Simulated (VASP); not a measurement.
Set up this calculation in VASP 6.6.1, as the native input.

```
Task                    : density of states
Functional              : PBEsol
Potentials or basis     : VASP PAW PBE potentials, release 64 (Sb, Pb_d)
Cutoff                  : 520 eV
k mesh                  : 9 × 9 × 5, shifted
Occupations             : fermi-dirac, width 0.1 eV
Spin                    : no spin polarisation
Dipole correction       : no
k mesh for the DOS      : 14 × 14 × 8
Occupations for the DOS : tetrahedron
Further INCAR settings  : ALGO = Normal; EDIFF = 1e-06
```

SbPb:

```
Sb Pb
1.0
     3.39016    0.00000    0.00000
    -0.84808    3.28237    0.00000
     0.00000    0.00000    5.45348
Sb Pb
1 1
Direct
  0.50000 0.50000 0.50000
  0.00000 0.00000 0.00000
```

The input as run:

POSCAR

```
SbPb
1.0
    3.3901620000      0.0000000000      0.0000000000
   -0.8480806138      3.2823707376      0.0000000000
    0.0000000000      0.0000000000      5.4534750000
Sb Pb
1 1
Direct
    0.5000000000      0.5000000000      0.5000000000
    0.0000000000      0.0000000000      0.0000000000
```

INCAR.step1

```
SYSTEM = SbPb
ALGO     = Normal         ! electronic algorithm
EDIFF    = 1E-6           ! SCF threshold, eV
ENCUT    = 520            ! plane-wave cutoff, eV
GGA      = PS             ! functional
ISIF     = 2              ! what is computed and relaxed
ISMEAR   = -1             ! smearing method
LASPH    = .True.         ! aspherical terms in the spheres
LCHARG   = .True.         ! write CHGCAR
LREAL    = .False.        ! projectors in reciprocal space
LWAVE    = .False.        ! write WAVECAR
NBANDS   = 16             ! bands
NELM     = 80             ! most SCF steps
PREC     = Accurate       ! precision mode
SIGMA    = 0.1            ! smearing width, eV
```

KPOINTS.step1

```
Automatic mesh
0
Gamma
  9 9 5
  0.5 0.5 0.5
```

INCAR.step2

```
SYSTEM = SbPb
ALGO     = Normal         ! electronic algorithm
EDIFF    = 1E-6           ! SCF threshold, eV
ENCUT    = 520            ! plane-wave cutoff, eV
GGA      = PS             ! functional
ICHARG   = 11             ! starting density
ISIF     = 2              ! what is computed and relaxed
ISMEAR   = -5             ! smearing method
LASPH    = .True.         ! aspherical terms in the spheres
LCHARG   = .False.        ! write CHGCAR
LORBIT   = 11             ! projections on sites
LREAL    = .False.        ! projectors in reciprocal space
LWAVE    = .False.        ! write WAVECAR
NEDOS    = 2001           ! points of the DOS
NELM     = 80             ! most SCF steps
PREC     = Accurate       ! precision mode
SIGMA    = 0.1            ! smearing width, eV
```

KPOINTS.step2

```
k-points
0
Gamma
  14 14 8
  0 0 0
```

Potentials or basis: VASP PAW PBE potentials, release 64 (Sb, Pb_d).

Command:

```sh
$ cat potpaw_PBE.64/Sb/POTCAR potpaw_PBE.64/Pb_d/POTCAR > POTCAR
$ cp INCAR.step1 INCAR
$ cp KPOINTS.step1 KPOINTS
$ mpirun -np 1 vasp_std > vasp.out
$ cp INCAR.step2 INCAR
$ cp KPOINTS.step2 KPOINTS
$ mpirun -np 1 vasp_std > vasp.out
```

Results of the run:

* Valence electrons inside the program's atomic spheres: Sb 2.33; Pb 11.90

Caveat: spin-orbit coupling is left out, which moves the levels of the heavy elements.

Run time: 5.1 min on 1 thread of Oxide Virtual Turin-like Processor (shared host), peak memory 0.35 GiB.
